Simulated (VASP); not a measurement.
**Na3BrO: relaxation of cell and atoms with PBEsol+D3(BJ)**

The system is Na3BrO.

```
Na Br O
1.0
     4.53313    0.00000    0.00000
     0.00000    4.53313    0.00000
     0.00000    0.00000    4.53313
Na Br O
3 1 1
Direct
  0.00000 0.50000 0.50000
  0.50000 0.00000 0.50000
  0.50000 0.50000 0.00000
  0.00000 0.00000 0.00000
  0.50000 0.50000 0.50000
```

| Item | Value |
| --- | --- |
| Program | VASP 6.6.1 |
| Task | relaxation of cell and atoms |
| Functional | PBEsol |
| Dispersion | D3(BJ) |
| Potentials or basis | VASP PAW PBE potentials, release 64 (Na_pv, Br, O) |
| Cutoff | 600 eV |
| k mesh | 4 × 4 × 4 |
| Occupations | gaussian, width 0.01 eV |
| Spin | no spin polarisation |
| Dipole correction | no |
| Further INCAR settings | ALGO = Normal; EDIFF = 1e-07; IBRION = 2; EDIFFG = -0.01; NSW = 80; ISIF = 3 |

```json
{
  "Relaxed volume": "17.78 Å³/atom",
  "Relaxed cell": "a = 4.463 Å, b = 4.463 Å, c = 4.463 Å, α = 90.00°, β = 90.00°, γ = 90.00°",
  "Space group after relaxing (to 0.1 Å)": "Pm-3m (No. 221)",
  "Energy gained by relaxing": "4.6 meV/atom",
  "Ionic steps": "3",
  "Pressure after relaxing": "0.0 GPa",
  "Band gap on the k mesh": "2.08 eV",
  "Dispersion energy per atom": "-0.230 eV"
}
```

Step by step:
| step | energy change (eV) | largest force (eV/Å) | pressure (GPa) | volume (Å³) |
| --- | --- | --- | --- | --- |
| 1 | 0.0000 | 0.0000 | -1.65 | 93.15 |
| 2 | -0.0190 | 0.0000 | -0.71 | 90.60 |
| 3 | -0.0228 | 0.0000 | 0.00 | 88.89 |

Final structure:
```xyz
5
Lattice="4.4630 0.0000 0.0000 0.0000 4.4630 0.0000 0.0000 0.0000 4.4630" Properties=species:S:1:pos:R:3 pbc="T T T"
Na    0.0000    2.2315    2.2315
Na    2.2315    0.0000    2.2315
Na    2.2315    2.2315    0.0000
Br    0.0000    0.0000    0.0000
O     2.2315    2.2315    2.2315
```

Levels at points of the mesh, in eV from the valence-band top:
| k point | band 15 | band 16 | band 17 | band 18 | band 19 | band 20 |
| --- | --- | --- | --- | --- | --- | --- |
| (0.00, 0.00, 0.00) | 0.00 | 0.00 | 0.00 | 2.08 | 4.86 | 4.86 |
| (0.50, 0.00, 0.00) | -0.85 | -0.19 | -0.19 | 4.35 | 5.49 | 6.18 |
| (0.50, 0.50, 0.00) | -0.30 | -0.30 | -0.15 | 4.58 | 4.69 | 7.34 |
| (0.50, 0.50, 0.50) | -0.77 | -0.77 | -0.77 | 6.12 | 6.12 | 6.12 |

It took 94 s on 1 thread of Intel Xeon 8481C, with other jobs on the host, peak memory 0.22 GiB.

Caveat: the PAW data sets were made with another functional, which shifts forces and pressure a little.
